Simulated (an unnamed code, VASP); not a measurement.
# NaYS2 in two plane-wave programs

Aim: how closely do two programs agree when they are given the same cell, functional and k mesh?

Method: plane waves, with VASP 6.6.1 beside it; single point at PBEsol, in the unnamed code.

**1. Set-up**

It takes space group R-3m (No. 166, trigonal). The conventional cell has a = 3.960 Å, b = 3.960 Å, c = 19.867 Å, α = 90.00°, β = 90.00°, γ = 120.00°. Y has 6 S at 2.74 Å nearest. S has 3 Y at 2.74 Å and 3 Na at 2.91 Å nearest. Nearest to Na lie 6 S at 2.91 Å. Farther neighbours and most contacts between anions are not listed.

**2. VASP: single point, PBEsol**

A single point gives forces, pressure and levels at one fixed geometry, so differences don't come from the geometry; what else differs is listed under the comparison.

Lines of VASP's logs that name or quote its potential files are left out.

INCAR reads:

```
SYSTEM = NaYS2
PREC = Accurate
ENCUT = 400
EDIFF = 1E-05
NELM = 100
ISMEAR = 0
SIGMA = 0.05
LREAL = .FALSE.
ALGO = Normal
GGA = PS
NBANDS = 21
LASPH = .TRUE.
LORBIT = 11
LWAVE = .FALSE.
LCHARG = .FALSE.
KPAR = 8
```

POSCAR reads:

```
NaYS2
1.0
    1.9802000000      1.1432690030      6.6223333333
   -1.9802000000      1.1432690030      6.6223333333
    0.0000000000     -2.2865380061      6.6223333333
Y S Na
1 2 1
Direct
    0.5000000000      0.5000000000      0.5000000000
    0.7574000000      0.7574000000      0.7574000000
    0.2426000000      0.2426000000      0.2426000000
    0.0000000000      0.0000000000      0.0000000000
```

KPOINTS reads:

```
Automatic mesh
0
Gamma
6 6 6
0 0 0
```

The projector-augmented-wave data sets are Y_sv, S and Na_pv (PBE family, release 64).

Command:

```sh
$ mpirun -np 8 vasp_std
```

Numbers of over 12 decimals in the logs are rounded to 6 here.

The program printed:

```text
[banner, memory and clock lines left out]
running    8 mpi-ranks, on    1 nodes
 distrk:  each k-point on    1 cores,    8 groups
 distr:  one band on    1 cores,    1 groups

 POSCAR found type information on POSCAR Y S Na
 POSCAR found :  3 types and       4 ions
|                                                                             |
|           W    W    AA    RRRRR   N    N  II  N    N   GGGG   !!!           |
|           W    W   A  A   R    R  NN   N  II  NN   N  G    G  !!!           |
|           W    W  A    A  R    R  N N  N  II  N N  N  G       !!!           |
|           W WW W  AAAAAA  RRRRR   N  N N  II  N  N N  G  GGG   !            |
|           WW  WW  A    A  R   R   N   NN  II  N   NN  G    G                |
|           W    W  A    A  R    R  N    N  II  N    N   GGGG   !!!           |
|                                                                             |
|     For optimal performance we recommend to set                             |
|       NCORE = 2 up to number-of-cores-per-socket                            |
|     NCORE specifies how many cores store one orbital (NPAR=cpu/NCORE).      |
|     This setting can greatly improve the performance of VASP for DFT.       |
|     The default, NCORE=1 might be grossly inefficient on modern             |
|     multi-core architectures or massively parallel machines. Do your        |
|     Unfortunately you need to use the default for GW and RPA                |
|     calculations (for HF NCORE is supported but not extensively tested      |
|     yet).                                                                   |
|                                                                             |

|                                                                             |
|               ----> ADVICE to this user running VASP <----                  |
|                                                                             |
|     You enforced a specific xc type in the INCAR file but a different       |
|     [... a line on the potential file left out ...]
|     I HOPE YOU KNOW WHAT YOU ARE DOING!                                     |
|                                                                             |

 LDA part: xc-table for (Slater+PW92), standard interpolation
 POSCAR, INCAR and KPOINTS ok, starting setup
 FFT: planning ... GRIDC
 FFT: planning ... GRID_SOFT
 FFT: planning ... GRID
 WAVECAR not read
 entering main loop
       N       E                     dE             d eps       ncg     rms          rms(c)
DAV:   1     0.184868003647E+03    0.18487E+03   -0.12759E+04  1424   0.116E+03
DAV:   2    -0.845074357644E+01   -0.19332E+03   -0.18240E+03  1531   0.305E+02
DAV:   3    -0.253086900546E+02   -0.16858E+02   -0.16501E+02  2179   0.815E+01
DAV:   4    -0.261255527195E+02   -0.81686E+00   -0.81404E+00  1973   0.146E+01
DAV:   5    -0.261489842555E+02   -0.23432E-01   -0.23428E-01  1925   0.214E+00    0.291E+01
DAV:   6    -0.246161115891E+02    0.15329E+01   -0.34545E+00  1530   0.878E+00    0.220E+01
DAV:   7    -0.246018863637E+02    0.14225E-01   -0.21476E+00  1931   0.699E+00    0.705E+00
DAV:   8    -0.245305312536E+02    0.71355E-01   -0.67572E-01  1490   0.426E+00    0.169E+00
DAV:   9    -0.245230811222E+02    0.74501E-02   -0.60739E-02  1663   0.125E+00    0.388E-01
DAV:  10    -0.245231102448E+02   -0.29123E-04   -0.43195E-03  1922   0.375E-01    0.162E-01
DAV:  11    -0.245231218262E+02   -0.11581E-04   -0.31805E-04  2050   0.100E-01    0.517E-02
DAV:  12    -0.245231234366E+02   -0.16104E-05   -0.30338E-05  1503   0.318E-02
   1 F= -.24523123E+02 E0= -.24523123E+02  d E =-.137663E-25
```

Parts of OUTCAR (step 2):

```text
ion  position               nearest neighbor table
   1  0.500  0.500  0.500-   3 2.74   2 2.74   3 2.74   3 2.74   2 2.74   2 2.74
   2  0.757  0.757  0.757-   1 2.74   1 2.74   1 2.74
   3  0.243  0.243  0.243-   1 2.74   1 2.74   1 2.74
   4  0.000  0.000  0.000-

  LATTYP: Found a trigonal (rhomboedric) cell.
 ALAT       =     7.0059656601
 COS(alpha) =     0.8402237958

 Subroutine GETGRP returns: Found 12 space group operations
 (whereof 12 operations were pure point group operations)

The static configuration has the point symmetry D_3d.

 Found     32 irreducible k-points:

   k-points           NKPTS =     32   k-points in BZ     NKDIM =     32   number of bands    NBANDS=     21

   dimension x,y,z NGX =    48 NGY =   48 NGZ =   48
   dimension x,y,z NGXF=    96 NGYF=   96 NGZF=   96

   ENCUT  =  400.0 eV  29.40 Ry    5.42 a.u.  11.42 11.42 11.42*2*pi/ulx,y,z

   NELECT =      30.0000    total number of electrons

 k-points in reciprocal lattice and weights: Automatic mesh
   0.00000000  0.00000000  0.00000000       0.005
   0.16666667  0.00000000  0.00000000       0.028
   0.33333333  0.00000000  0.00000000       0.028
   0.50000000 -0.00000000 -0.00000000       0.014
   0.16666667  0.16666667  0.00000000       0.028
   0.33333333  0.16666667  0.00000000       0.056
   0.50000000  0.16666667 -0.00000000       0.056
  -0.33333333  0.16666667  0.00000000       0.056
  -0.16666667  0.16666667  0.00000000       0.028
[...]
-0.33333333  0.50000000  0.33333333       0.028
   0.50000000  0.50000000  0.50000000       0.005

 average (electrostatic) potential at core
       1 -37.0058       2 -87.4837       3 -87.4837       4 -45.6241

 E-fermi :   2.5285

 k-point     1 :       0.0000    0.0000    0.0000
  band No.  band energies     occupation
    ...
     11       0.5545      2.00000
     12       0.5545      2.00000
     13       2.0196      2.00000
     14       2.1704      2.00000
     15       2.1704      2.00000
     16       5.6031      0.00000
     17       5.6031      0.00000
     18       6.0409      0.00000
     19       6.1719      0.00000
     20       7.4973      0.00000
    ...

 k-point     2 :       0.1667    0.0000    0.0000
  band No.  band energies     occupation
    ...
     11       0.2233      2.00000
     12       0.6246      2.00000
     13       1.1211      2.00000
     14       1.8716      2.00000
     15       2.0307      2.00000
     16       5.3895      0.00000
     17       6.1283      0.00000
     18       6.2361      0.00000
     19       6.9919      0.00000
     20       7.5665      0.00000
    ...

 k-point     3 :       0.3333    0.0000    0.0000
  band No.  band energies     occupation
    ...
     11      -0.1337      2.00000
     12       0.1665      2.00000
     13       0.6686      2.00000
     14       1.4365      2.00000
     15       1.5349      2.00000
     16       4.9901      0.00000
     17       6.9922      0.00000
     18       7.0095      0.00000
     19       7.5018      0.00000
     20       8.2164      0.00000
    ...

  Total       -0.7081495     -0.7081495     -0.5995094      0.0000000      0.0000000      0.0000000
  in kB      -12.6129235    -12.6129235    -10.6779235      0.0000000      0.0000000      0.0000000
  external PRESSURE =     -11.9679235 kB  Pullay stress =       0.0000000 kB

  energy-cutoff  :      400.00
  volume of cell :       89.95
      direct lattice vectors                 reciprocal lattice vectors
     1.980200000  1.143269003  6.622333333     0.252499748  0.145780797  0.050334726
    -1.980200000  1.143269003  6.622333333    -0.252499748  0.145780797  0.050334726
     0.000000000 -2.286538006  6.622333333     0.000000000 -0.291561594  0.050334726

 POSITION                                       TOTAL-FORCE (eV/Angst)
 -----------------------------------------------------------------------------------
      0.00000     -0.00000      9.93350         0.000000     -0.000000     -0.000000
      0.00000     -0.00000     15.04727        -0.000000     -0.000000      0.111348
      0.00000     -0.00000      4.81973        -0.000000      0.000000     -0.111348
      0.00000      0.00000      0.00000        -0.000000     -0.000000     -0.000000
 -----------------------------------------------------------------------------------
    total drift:                               -0.000000     -0.000000      0.000000

  FREE ENERGIE OF THE ION-ELECTRON SYSTEM (eV)
  ---------------------------------------------------
  free  energy   TOTEN  =       -24.5231234366 eV

  energy  without entropy=      -24.5231234366  energy(sigma->0) =      -24.52312344

 total charge
# of ion       s       p       d       f       tot
--------------------------------------------------
    1        2.181   6.406   0.907   0.069   9.563
    2        1.315   2.443   0.000   0.000   3.758
    3        1.315   2.443   0.000   0.000   3.758
    4        0.047   5.983   0.000   0.000   6.030
--------------------------------------------------
tot          4.857  17.276   0.907   0.069  23.109

[... 3 further parts left out ...]
```

The run ends at a pressure of -1.20 GPa, with forces up to 0.11 eV/Å.

**3. The unnamed code: single point, PBEsol**

The unnamed code runs on its default PAW (the set named soft_2) files.

The same cell, functional, mesh and smearing now go to the unnamed code, which takes its cutoff from its data sets.

input.yaml reads:

```yaml
crystal:
  lattice:
    - [1.9802, 1.143269003, 6.6223333333]
    - [-1.9802, 1.143269003, 6.6223333333]
    - [0.0, -2.2865380061, 6.6223333333]
  atoms:
    - { symbol: "Y", position: [0.5, 0.5, 0.5] }
    - { symbol: S, position: [0.7574, 0.7574, 0.7574] }
    - { symbol: S, position: [0.2426, 0.2426, 0.2426] }
    - { symbol: Na, position: [0.0, 0.0, 0.0] }
hamiltonian:
  xc: pbesol
  pseudopotentials: { kind: paw }
kpoints:
  mp_grid: { grid: [6, 6, 6] }
scf:
  occupations: { method: gaussian, width: 0.05 }
  n_extra_bands: 5
output:
  forces: true
  stress: true
  eigenvalues: true
```

Command:

```sh
$ dft run input.yaml --threads 2 --pin off --max-ram 4608MiB --backend cpu --events-out ev --progress --plain --runs-dir out
```

The program printed:

```text
basis.fft_grid_basis auto: the FFT boxes are laid along the combinations [[1, 0, -1], [0, 1, -1], [0, 0, 1]] of the cell's own vectors, 3.960, 3.960 and 7.006 Å long. The dense box has 27×27×48 points. Along the cell's own vectors, as sized, it would have 48×48×48, 3.16 times as many. Of the 12 symmetry operations that the crystal satisfies within crystal.symmetry.tolerance (time reversal apart; of a slab, those that [...]
scf.n_extra_bands = 5 over 16 filled bands (N_el = 32.0): the run solves 21 bands
Engine: dft, x86_64-unknown-linux-gnu
Pseudopotentials: kind: paw
Pseudopotential: Y, paw, valence charge 11, recommended cutoff 420 eV (normal), Y.paw
Pseudopotential: S, paw, valence charge 6, recommended cutoff 420 eV (normal), S.paw
Pseudopotential: Na, paw, valence charge 9, recommended cutoff 420 eV (normal), Na.paw
Functional definition: PBEsol
  exchange = pbesol_x
  correlation = pbesol_c
Crystal: 4 atoms, lattice volume = 89.954 Å³
Basis set: ecut = 420 eV, 1763 PW (Γ), FFT grids on a1−a3, a2−a3, a3, exchange–correlation on 54×54×96 points (8 copies of the dense FFT grid, shifted against one another)
Bands: 21, of which v1, the nominal top of the filled ones, is band 16 counted from 1 (15 counted from 0)
Symmetry: 12 space group operations
Space group: R-3m (ITA 166), of the structure as read, at distance tolerance 4.5e-5 Å
k-points: 32 of 216
Non-local potential: Y, projectors of the file, l = 0: 3, l = 1: 2, l = 2: 2, l = 3: 1
Non-local potential: S, projectors of the file, l = 0: 2, l = 1: 2, l = 2: 2
Non-local potential: Na, projectors of the file, l = 0: 3, l = 1: 2, l = 2: 1
PAW form: soft (Blöchl's): semilocal exchange-correlation on the pseudo side does not see the compensation charge
PAW frozen core: Y, regenerated for the run's functional, and the local potential with it (the file was generated under x = pbe(κ = 0.804, μ = 0.219515), c = pbe(β = 0.066725))
PAW frozen core: S, regenerated for the run's functional, and the local potential with it (the file was generated under x = pbe(κ = 0.804, μ = 0.219515), c = pbe(β = 0.066725))
PAW frozen core: Na, regenerated for the run's functional, and the local potential with it (the file was generated under x = pbe(κ = 0.804, μ = 0.219515), c = pbe(β = 0.066725))
PAW one-centre angular grid: Y, 590 points (default); XC on 64 Gauss nodes
PAW one-centre angular grid: S, 110 points (default); XC on 64 Gauss nodes
PAW one-centre angular grid: Na, 110 points (default); XC on 64 Gauss nodes
Initial density: superposition of atomic densities (neutral atoms: chi_scale 0, normalization atom), corrected by the library's trained network
Initial wavefunctions: pseudopotential atomic-orbital guess
Functional: x = pbesol(κ = 0.804, μ = 0.123457), c = pbesol(β = 0.046)
SCF iter   1: F=—  HF=-7048.309945 eV  |F-HF|=—  |Δ(HF+E_count)|=         —  Δρ=4.40e-3  dr2=3.03e-2  ethr=1.77e-3  ⟨swp⟩=7.2  Hψ=3217  notcnv=0
preconditioner: auto → Resta (q_TF=auto, 2.297 Å⁻¹)  ε∞=4.4  [insulator: Δε(μ)=2.077 eV  Ē_g=8.550 eV  σ=0.050 eV  W_gap=1.00  n_scr=22 (ndim 8)  ℏωp=15.7 eV  f_vac=0.001  D(μ)=0.00/eV (n_scr^D=0)  ε∞_Penn≈4.4]
SCF iter   2: F=—  HF=-7048.302155 eV  |F-HF|=—  |Δ(HF+E_count)|=   7.79e-3  Δρ=1.55e-3  dr2=2.93e-3  ethr=9.46e-5  ⟨swp⟩=2.3  Hψ=1107  notcnv=0  defer=1
SCF iter   3: F=—  HF=-7048.301649 eV  |F-HF|=—  |Δ(HF+E_count)|=   5.06e-4  Δρ=5.36e-4  dr2=2.66e-4  ethr=9.17e-6  ⟨swp⟩=2.0  Hψ=860  notcnv=0  defer=1
SCF iter   4: F=—  HF=-7048.301671 eV  |F-HF|=—  |Δ(HF+E_count)|=   2.26e-5  Δρ=7.65e-5  dr2=4.24e-6  ethr=8.31e-7  ⟨swp⟩=2.2  Hψ=881  notcnv=0  defer=1
SCF iter   5: F=—  HF=-7048.301690 eV  |F-HF|=—  |Δ(HF+E_count)|=   1.87e-5  Δρ=1.72e-5  dr2=1.79e-7  ethr=1.32e-8  ⟨swp⟩=2.8  Hψ=1176  notcnv=0  defer=1
SCF iter   6: F=-7048.301690 eV  HF=-7048.301690 eV  |F-HF|=6.78e-9  |Δ(HF+E_count)|=   1.15e-7  Δρ=5.93e-6  dr2=1.83e-8  ethr=3.13e-10  ⟨swp⟩=8.0  Hψ=2950  notcnv=0
SCF 1 converged in 6 iterations: F = -7048.301690 eV  dr2 = 1.83e-8
  greatest PAW one-centre occupation: 0.999 electrons in one spin orbital (limit 2), on the Na atom at site 3 (counted from 0), in its partial waves of l = 0
SCF converged after 6 iterations
Free energy (F): -7048.301690 eV
Harris-Foulkes:  -7048.301690 eV  (|F-HF|=6.78e-9)
Internal energy: -7048.301690 eV  (E = F + TS)
E sigma→0 (E₀):  -7048.301690 eV
Fermi energy:    6.673945 eV
--- Per-component energies (eV) ---
  E_band       = -327.095405
  E_kinetic    = 640.970601
  E_local      = -2134.570760  (includes V_loc(G=0)·N_el)
  E_nonlocal   = 223.744740
  E_hartree    = 735.881189
  E_xc         = -404.732204
  E_vxc        = -425.666373  (∫ρ·V_xc dr)
  E_paw        = -4195.128065  (= ΣΔE_a)
  E_vpaw       = -103.339188  (= ΣTr[D̂ρ^β])
  E_aug_tail   = -0.000031  (compensation charges beyond the density's cutoff)
  E_ewald      = -1914.794526
  E_core_change = 0.327365  (= ΣΔE_core)
  E_smearing   = -0.000000  (= −TS)
  E_closure    = 0.000000  (closes the sum)
  Σ components = -7048.301690   (vs F -7048.301690, Δ=0.00e0)
--- Forces (eV/Å), atoms counted from 1 ---
  atom   1  Y      0.00000000     0.00000000     0.00000000
  atom   2  S      0.00000000    -0.00000000     0.11064331
  atom   3  S      0.00000000     0.00000000    -0.11064331
  atom   4  Na     0.00000000     0.00000000    -0.00000000
  max |Σ_I F_I| component: 1.39e-17 eV/Å
--- Stress (GPa, compression-positive) ---
       -1.201654       0.000000      -0.000000
        0.000000      -1.201654      -0.000000
       -0.000000      -0.000000      -1.029873
  P = ⅓ Tr σ = -1.1444 GPa (-11.444 kbar)
--- Band table (eV; the first three rows and the last of 32) ---
  k-point 0: bands = [... 12 lower, 3.9746, 5.4382, 5.5897, 5.5897, 9.0219, 9.0219, 9.4608, 9.6018, ... 1 higher]
  k-point 1: bands = [... 12 lower, 4.0447, 4.5429, 5.2911, 5.4506, 8.8099, 9.5474, 9.6550, 10.4140, ... 1 higher]
  k-point 2: bands = [... 12 lower, 3.5882, 4.0889, 4.8584, 4.9543, 8.4117, 10.4129, 10.4289, 10.9193, ... 1 higher]
  k-point 31: bands = [... 12 lower, 4.0287, 4.0350, 5.4801, 5.4801, 9.0631, 9.0631, 9.2436, 11.1190, ... 1 higher]
```

Elapsed: 1.4 s, on 2 threads of Intel Xeon Platinum 8488C (Sapphire Rapids), shared host; peak memory 0.41 GiB; 2.4 s of CPU time.

The column dr2 measures how far the density is from self-consistency, as an energy; F and HF (Harris–Foulkes) agree once it is small.

The run ends at a pressure of -1.14 GPa, with forces up to 0.11 eV/Å.

**4. Side by side**

Known differences besides the PAW data sets themselves: the data sets hold 32 valence electrons in the unnamed code (default PAW (the set named soft_2) files) and 30 in VASP; the cutoff is 420 eV in the unnamed code and 400 eV in VASP; the unnamed code makes its cores anew for this functional, VASP keeps those of its PBE data sets. Total energies have different zeros and are not compared.

Both answers:

```
              quantity  unnamed  VASP  difference
        pressure (GPa)   -1.14  -1.20       +0.05
gap on the k mesh (eV)   2.169  2.167      +0.002
```

Forces (eV/Å; atoms numbered as in POSCAR):

```
atom       unnamed x, y, z          VASP x, y, z
  Y1   0.000, 0.000, 0.000   0.000, 0.000, 0.000
  S2   0.000, 0.000, 0.111   0.000, 0.000, 0.111
  S3  0.000, 0.000, -0.111  0.000, 0.000, -0.111
 Na4   0.000, 0.000, 0.000   0.000, 0.000, 0.000
```

The forces differ by 0.3 meV/Å r.m.s., which is 0.6 % of the r.m.s. force of 0.05 eV/Å (both taken over all components).

**5. Summary of results**

```yaml
r_m_s_force_difference_single_point_pbesol: 0.29 meV/Å
```

The r.m.s. force difference is 0.29 meV/Å (single point, PBEsol), within the 12 meV/Å picked in this series as the mark of a large difference. How closely two codes agree says nothing of how well the functional describes the real material.

[Lines on the potential files, build, host, timing and source positions are cut from VASP's logs without a mark.]

[Logs are printed without paths, hosts, clocks, repeated set-up lines and the standing remarks that a program may print on its own settings, such as how far it seeks lower states.]

[Hosts, paths, dates, database ids (printed as entryN), source tags and the programs' standing remarks are cut or masked in the printed files.]
